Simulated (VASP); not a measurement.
# MgCo₂O₄: magnetic anisotropy

MgCo₂O₄, sheet, 7 atoms in the cell. PBEsol, spin-orbit coupling, magnetic anisotropy; PAW potentials Co, O, Mg (PBE set).

Method: fixed density (force theorem); Directions run: 3; U: none; Moments started: antiparallel.

## Input

INCAR.step1:
```
PREC     = Accurate       # precision mode
ENCUT    = 450            # plane-wave cutoff, eV
EDIFF    = 1E-8           # SCF threshold, eV
NELM     = 200            # most SCF steps
ALGO     = Normal         # electronic algorithm
ISMEAR   = 0              # smearing method
SIGMA    = 0.05           # smearing width, eV
LREAL    = False          # projectors in reciprocal space
LASPH    = True           # aspherical terms in the spheres
LMAXMIX  = 4              # l up to which the mixer works
LORBIT   = 11             # projections on sites
LWAVE    = False          # write WAVECAR
LCHARG   = True           # write CHGCAR
GGA      = PS             # functional
GGA_COMPAT= False        
ISYM     = 2            
ISPIN    = 2              # spin polarisation
MAGMOM   = 3 -3 0 0 0 0 0 # initial moments
NBANDS   = 35             # bands
```

INCAR.step2, as INCAR.step1 but for:
```
- LCHARG = True
- ISPIN = 2
- MAGMOM = 3 -3 0 0 0 0 0
- NBANDS = 35
+ LCHARG = False
+ LSORBIT = True
+ LORBMOM = True
+ MAGMOM = 0 0 3 0 0 -3 0 0 0 0 0 0 0 0 0 0 0 0 0 0 0
+ SAXIS = 0 0 1
+ ICHARG = 11
+ NBANDS = 70
```

INCAR.step3, as INCAR.step2 but for:
```
- SAXIS = 0 0 1
+ SAXIS = 1 0 0
```

INCAR.step4 changes the same tag again: SAXIS = -0.5747 1 0.

KPOINTS:
```
k-points
0
Gamma
  9 9 1
```

POSCAR:
```
MgCo2O4
1.0
    3.1477249780      0.0000000000      0.0000000000
   -1.5691657662      2.7302887622      0.0000000000
    0.0000000000      0.0000000000     22.9623526598
Co O Mg
2 4 1
Direct
    1.0000000000      0.0000000000      0.6245477118
    0.6756427550      0.3387183795      0.3755186267
    0.3283606444      0.6524867307      0.6516036436
    0.9686433830      0.9073720927      0.5471143880
    0.6353500313      0.2397043497      0.4528950965
    0.0028311407      0.9905950898      0.3483963564
    0.3031664666      0.5753683101      0.5001437296
```

Commands (each step's output is kept before the next begins):
```
cat potpaw_PBE.64/Co/POTCAR potpaw_PBE.64/O/POTCAR potpaw_PBE.64/Mg/POTCAR > POTCAR
cp INCAR.step1 INCAR
mpirun -np 4 vasp_std > vasp.out
cp INCAR.step2 INCAR
mpirun -np 4 vasp_ncl > vasp.out
cp INCAR.step3 INCAR
mpirun -np 4 vasp_ncl > vasp.out
cp INCAR.step4 INCAR
mpirun -np 4 vasp_ncl > vasp.out
```

## Result

- Largest energy difference between the axes (meV per magnetic atom): 1.65
- Spin moment (muB per cell): 0.07

Energy by direction of the moments:

| Axis (Cartesian) | Energy (meV per magnetic atom) | Orbital moments (muB) |
|---|---|---|
| 0.00 0.00 1.00 | 0.000 | 0.119 -0.121 0.004 0.006 -0.005 -0.003 0.000 |
| 1.00 0.00 0.00 | 0.601 | 0.103 -0.101 0.006 0.002 -0.003 -0.007 0.000 |
| -0.57 1.00 0.00 | 1.653 | 0.099 -0.099 0.005 0.002 -0.003 -0.005 0.000 |

The moments started antiparallel.

Limits: Only antiparallel moments were run, and another order may be the real one; the mesh and smearing weren't varied, so small differences aren't settled; the dipole interaction of the moments (shape anisotropy) isn't included.

VASP 6.6.1 took 1096 s on 4 cores (AMD EPYC 9R45 (Zen 5)), a shared host.
